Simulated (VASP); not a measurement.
# GdIn (Pm-3m) in VASP: single point with LDA

Aim: the single point of GdIn with LDA.

Program: VASP 6.6.1. These are calculated values, not measurements. Logs are shortened: lines on timing, memory, paths and dates and some standing lists are left out, and cuts for length are marked.

### 1 The cell of the first run

Symmetry: Pm-3m, No. 221, cubic system. Conventional cell: a = 3.830 Å, b = 3.830 Å, c = 3.830 Å, α = 90.00°, β = 90.00°, γ = 90.00°. Gd (site symmetry m-3m) has 8 In at 3.32 Å and 6 Gd at 3.83 Å within 4.4 Å. In (site symmetry m-3m) has 8 Gd at 3.32 Å and 6 In at 3.83 Å within 4.4 Å.

### 2 Single point, LDA, collinear spin, ferromagnetic start

POSCAR reads:

```
GdIn
1.0
    3.8300000000      0.0000000000      0.0000000000
    0.0000000000      3.8300000000      0.0000000000
    0.0000000000      0.0000000000      3.8300000000
Gd In
1 1
Direct
    0.0000000000      0.0000000000      0.0000000000
    0.5000000000      0.5000000000      0.5000000000
```

INCAR.step1 reads:

```
ALGO = Normal ; EDIFF = 1E-6
ENCUT = 520 ; GGA = CA
ISIF = 2 ; ISMEAR = -1
ISPIN = 2 ; LASPH = T
LCHARG = T ; LMAXMIX = 6
LREAL = F ; LWAVE = F
MAGMOM = 7 0 ; NBANDS = 26
NELM = 150 ; PREC = Accurate
SIGMA = 0.03
```

KPOINTS.step1 reads:

```
k-points
0
Gamma
  10 10 10
```

INCAR.step2 reads:

```
ALGO = Normal ; EDIFF = 1E-6
ENCUT = 520 ; GGA = CA
ICHARG = 11 ; ISIF = 2
ISMEAR = -5 ; ISPIN = 2
LASPH = T ; LCHARG = F
LMAXMIX = 6 ; LORBIT = 11
LREAL = F ; LWAVE = F
MAGMOM = 7 0 ; NBANDS = 26
NEDOS = 2001 ; NELM = 150
PREC = Accurate ; SIGMA = 0.03
```

KPOINTS.step2 reads:

```
k-points
0
Gamma
  15 15 15
```

Potentials or basis: VASP PAW PBE potentials, release 64 (Gd, In_d).

Started as:

```console
$ cat potpaw_PBE.64/Gd/POTCAR potpaw_PBE.64/In_d/POTCAR > POTCAR
$ cp INCAR.step1 INCAR
$ cp KPOINTS.step1 KPOINTS
$ mpirun -np 1 vasp_std > vasp.out
$ cp INCAR.step2 INCAR
$ cp KPOINTS.step2 KPOINTS
$ mpirun -np 1 vasp_std > vasp.out
```

OUTCAR:

```text
EDIFF = 1E-6
   ENCUT = 520
   GGA = CA
   ICHARG = 11
   ISIF = 2
   ISMEAR = -5
   ISPIN = 2
   LASPH = T
   LORBIT = 11
   LREAL = F
   NELM = 150
   PREC = Accurate

 ion  position               nearest neighbor table
   1  0.000  0.000  0.000-   2 3.32   2 3.32   2 3.32   2 3.32   2 3.32   2 3.32   2 3.32   2 3.32

   2  0.500  0.500  0.500-   1 3.32   1 3.32   1 3.32   1 3.32   1 3.32   1 3.32   1 3.32   1 3.32

  LATTYP: Found a simple cubic cell.
 ALAT       =     3.8300000000

  Lattice vectors:

 A1 = (   3.8300000000,   0.0000000000,   0.0000000000)
 A2 = (   0.0000000000,   3.8300000000,   0.0000000000)
 A3 = (   0.0000000000,   0.0000000000,   3.8300000000)

Analysis of symmetry for initial positions (statically):
=====================================================================
 Subroutine PRICEL returns:
 Original cell was already a primitive cell.

 Routine SETGRP: Setting up the symmetry group for a
 simple cubic supercell.

 Subroutine GETGRP returns: Found 48 space group operations
 (whereof 48 operations were pure point group operations)
 out of a pool of 48 trial point group operations.

The static configuration has the point symmetry O_h .

Analysis of symmetry for dynamics (positions and initial velocities):
=====================================================================
 Subroutine PRICEL returns:
 Original cell was already a primitive cell.

 Routine SETGRP: Setting up the symmetry group for a
 simple cubic supercell.

 Subroutine GETGRP returns: Found 48 space group operations
 (whereof 48 operations were pure point group operations)
 out of a pool of 48 trial point group operations.

The dynamic configuration has the point symmetry O_h .

Analysis of structural, dynamic, and magnetic symmetry:
=====================================================================
 Subroutine PRICEL returns:
 Original cell was already a primitive cell.

 Routine SETGRP: Setting up the symmetry group for a
 simple cubic supercell.

 Subroutine GETGRP returns: Found 48 space group operations
 (whereof 48 operations were pure point group operations)
 out of a pool of 48 trial point group operations.

The overall configuration has the point symmetry O_h .

 Subroutine INISYM returns: Found 48 space group operations
 (whereof 48 operations are pure point group operations),
 and found     1 'primitive' translations

----------------------------------------------------------------------------------------

                                     Primitive cell

  volume of cell :      56.1819

  direct lattice vectors                    reciprocal lattice vectors
     3.830000000  0.000000000  0.000000000     0.261096606  0.000000000  0.000000000
     0.000000000  3.830000000  0.000000000     0.000000000  0.261096606  0.000000000
     0.000000000  0.000000000  3.830000000     0.000000000  0.000000000  0.261096606

  length of vectors
     3.830000000  3.830000000  3.830000000     0.261096606  0.261096606  0.261096606

  position of ions in fractional coordinates (direct lattice)
     0.000000000  0.000000000  0.000000000
     0.500000000  0.500000000  0.500000000

  ion indices of the primitive-cell ions
   primitive index   ion index
                 1           1
                 2           2

----------------------------------------------------------------------------------------

 KPOINTS: k-points

Automatic generation of k-mesh.
 Grid dimensions read from file:
 generate k-points for:   15   15   15

 Generating k-lattice:

  Cartesian coordinates                     Fractional coordinates (reciprocal lattice)
     0.017406440  0.000000000  0.000000000     0.066666667  0.000000000  0.000000000
     0.000000000  0.017406440  0.000000000     0.000000000  0.066666667  0.000000000
     0.000000000  0.000000000  0.017406440     0.000000000  0.000000000  0.066666667

  Length of vectors
     0.017406440  0.017406440  0.017406440

  Shift w.r.t. Gamma in fractional coordinates (k-lattice)
     0.000000000  0.000000000  0.000000000

 TETIRR: Found   1667 inequivalent tetrahedra from    20250

 Subroutine IBZKPT returns following result:
 ===========================================

 Found    120 irreducible k-points:

 Following reciprocal coordinates:
            Coordinates               Weight
  0.000000  0.000000  0.000000      1.000000
  0.066667  0.000000  0.000000      6.000000
  0.133333  0.000000  0.000000      6.000000
  0.200000  0.000000  0.000000      6.000000
  0.266667  0.000000  0.000000      6.000000
  0.333333  0.000000  0.000000      6.000000
[... 16 lines left out ...]
  0.266667  0.200000  0.000000     24.000000
  0.333333  0.200000  0.000000     24.000000
 [... further k-points ...]
   k-points           NKPTS =    120   k-points in BZ     NKDIM =    120   number of bands    NBANDS=     26
   number of dos      NEDOS =   2001   number of ions     NIONS =      2
   total plane-waves  NPLWV =  21952
   dimension x,y,z NGX =    28 NGY =   28 NGZ =   28
   dimension x,y,z NGXF=    56 NGYF=   56 NGZF=   56
   ions per type =               1   1
   NGX,Y,Z   is equivalent  to a cutoff of  12.15, 12.15, 12.15 a.u.
   NGXF,Y,Z  is equivalent  to a cutoff of  24.31, 24.31, 24.31 a.u.
 SYSTEM =  unknown system
   PREC   = accura    normal or accurate (medium, high low for compatibility)
   ISTART =      0    job   : 0-new  1-cont  2-samecut
   ICHARG =     11    charge: 1-file 2-atom 10-const
   ISPIN  =      2    spin polarized calculation?
   LNONCOLLINEAR =      F non collinear calculations
   LSORBIT =      F    spin-orbit coupling
   LASPH  =      T    aspherical Exc in radial PAW
   ENCUT  =  520.0 eV  38.22 Ry    6.18 a.u.   7.12  7.12  7.12*2*pi/ulx,y,z
   NELM   =    150;   NELMIN=  2; NELMDL=  0     # of ELM steps
   EDIFF  = 0.1E-05   stopping-criterion for ELM
   LREAL  =      F    real-space projection
   EDIFFG = 0.1E-04   stopping-criterion for IOM
   NSW    =      0    number of steps for IOM
   IBRION =     -1    ionic relax: 0-MD 1-quasi-New 2-CG
   NFREE  =      0    steps in history (QN), initial steepest desc. (CG)
   ISIF   =      2    stress and relaxation
   ISYM   =      2    0-nonsym 1-usesym 2-fastsym
   POTIM  = 0.5000    time-step for ionic-motion
   TEBEG  =    0.0;   TEEND  =   0.0 temperature during run
   PSTRESS=    0.0 pullay stress
   NELECT =      31.0000    total number of electrons
   NUPDOWN=      -1.0000    fix difference up-down
   EMIN   =  10.00;   EMAX   =-10.00  energy-range for DOS
   EFERMI =   0.00;   METHOD = LEGACY
   ISMEAR =    -5;   SIGMA  =   0.03  broadening in eV -4-tet -1-fermi 0-gaus
   EFERMI_NEDOS =   21; number of points for ismear=-14 and -15
   IALGO  =     38    algorithm
   IMIX   =      4    mixing-type and parameters
     AMIX     =   0.40;   BMIX     =  1.00
     AMIX_MAG =   1.60;   BMIX_MAG =  1.00
  volume/ion in A,a.u.               =      28.09       189.57
  Fermi-wavevector in a.u.,A,eV,Ry     =   1.342755  2.537438 24.531164  1.802990
  Thomas-Fermi vector in A             =   2.470883
   LORBIT       =     11    0 simple, 1 ext, 2 COOP (PROOUT), +10 PAW based schemes
   GGA     = CA    functional components
   LHFCALC =     F    Hartree Fock is set to
   AEXX    =    0.0000 exact exchange contribution
   IVDW    =     0    specifies the selected vdW correction
   LEPSILON=     F    determine dielectric tensor
   LRPA    =     F    only Hartree local field effects (RPA)
 spin polarized calculation
 Fermi weights with tetrahedron method with Bloechl corrections
  energy-cutoff  :      520.00
  volume of cell :       56.18
 maximum number of plane-waves:      1526

 number of electron      31.0000002 magnetization       7.0835564

 Free energy of the ion-electron system (eV)
  ---------------------------------------------------
  ext. energy  EPLUGINS =         0.00000000
  ---------------------------------------------------
  free energy    TOTEN  =       -15.96842129 eV

  energy without entropy =      -15.96842129  energy(sigma->0) =      -15.96842129

 E-fermi :   5.0889     XC(G=0): -10.6187

 val. band max:        5.1179385142   @ k =   0.4667   0.1333   0.0667
 cond. band min:       5.0513699988   @ k =   0.4667   0.4667   0.1333
 fundamental gap:     -0.0665685154
 Fermi energy:         5.0889289835

 spin component 1

 k-point     1 :       0.0000    0.0000    0.0000
  band No.  band energies     occupation
      1     -39.7862      1.00000
      2     -17.3023      1.00000
      3     -17.3023      1.00000
      4     -17.3023      1.00000
      5      -9.1030      1.00000
      6      -9.1030      1.00000
[... 18 lines left out ...]
     25       8.4968      0.00000
     26      10.9930      0.00000
[... 644 lines left out ...]
      4     -17.2817      1.00000
      5      -9.0705      1.00000
      6      -9.0643      1.00000
[... 18 lines left out ...]
     25      12.0985      0.00000
     26      12.5827      0.00000

 [... further k-points ...]

 spin component 2

 k-point     1 :       0.0000    0.0000    0.0000
  band No.  band energies     occupation
      1     -36.9440      1.00000
      2     -15.1880      1.00000
      3     -15.1880      1.00000
      4     -15.1880      1.00000
      5      -9.1092      1.00000
      6      -9.1092      1.00000
[... 18 lines left out ...]
     25       9.4425      0.00000
     26      11.4734      0.00000
[... 644 lines left out ...]
      4     -15.1624      1.00000
      5      -9.0771      1.00000
      6      -9.0653      1.00000
[... 18 lines left out ...]
     25      12.6623      0.00000
     26      13.0753      0.00000

 [... further k-points ...]

------------------------ aborting loop because EDIFF is reached ----------------------------------------

  FORCE on cell =-STRESS in cart. coord.  units (eV):
  Direction    XX          YY          ZZ          XY          YZ          ZX
  --------------------------------------------------------------------------------------
  -------------------------------------------------------------------------------------
  Total       -2.1513865     -2.1513865     -2.1513865     -0.0000000     -0.0000000      0.0000000
  in kB      -61.3525609    -61.3525609    -61.3525609     -0.0000000     -0.0000000      0.0000000
  external PRESSURE =     -61.3525609 kB  Pullay stress =       0.0000000 kB

 VOLUME and BASIS-vectors are now :
 -----------------------------------------------------------------------------
  energy-cutoff  :      520.00
  volume of cell :       56.18
      direct lattice vectors                 reciprocal lattice vectors
     3.830000000  0.000000000  0.000000000     0.261096606  0.000000000  0.000000000
     0.000000000  3.830000000  0.000000000     0.000000000  0.261096606  0.000000000
     0.000000000  0.000000000  3.830000000     0.000000000  0.000000000  0.261096606

 POSITION                                       TOTAL-FORCE (eV/Angst)
 -----------------------------------------------------------------------------------
      0.00000      0.00000      0.00000         0.000000      0.000000      0.000000
      1.91500      1.91500      1.91500         0.000000      0.000000      0.000000
 -----------------------------------------------------------------------------------
    total drift:                                0.000000      0.000000      0.000000

  FREE ENERGIE OF THE ION-ELECTRON SYSTEM (eV)
  ---------------------------------------------------
  free  energy   TOTEN  =       -15.9684212931 eV

  energy  without entropy=      -15.9684212931  energy(sigma->0) =      -15.96842129

 total charge

# of ion       s       p       d       f       tot
--------------------------------------------------
    1        2.032   5.558   0.511   7.079  15.180
    2        0.938   0.715   9.830   0.000  11.483
--------------------------------------------------
tot          2.970   6.273  10.341   7.079  26.663

 magnetization (x)

# of ion       s       p       d       f       tot
--------------------------------------------------
    1       -0.001  -0.056   0.134   6.703   6.781
    2       -0.018  -0.015   0.003   0.000  -0.030
--------------------------------------------------
tot         -0.018  -0.071   0.137   6.703   6.751
```

It took 11 min on 1 thread of Oxide Virtual Turin-like, shared host; peak memory 0.35 GiB.

Results:

```yaml
Net_moment: 7.08 μB per cell
Site_moments: Gd +6.78; In -0.03 μB
Valence_electrons_inside_the_program's_atomic_spheres: Gd 15.18; In 11.48
```

Caveat: the PAW data sets were made with another functional, which shifts forces and pressure a little; spin-orbit coupling is left out, which moves the levels of the heavy elements; semilocal functionals describe open f shells poorly, which spoils levels, moments and volumes. The state reached can hang on the start; a lower one may exist.
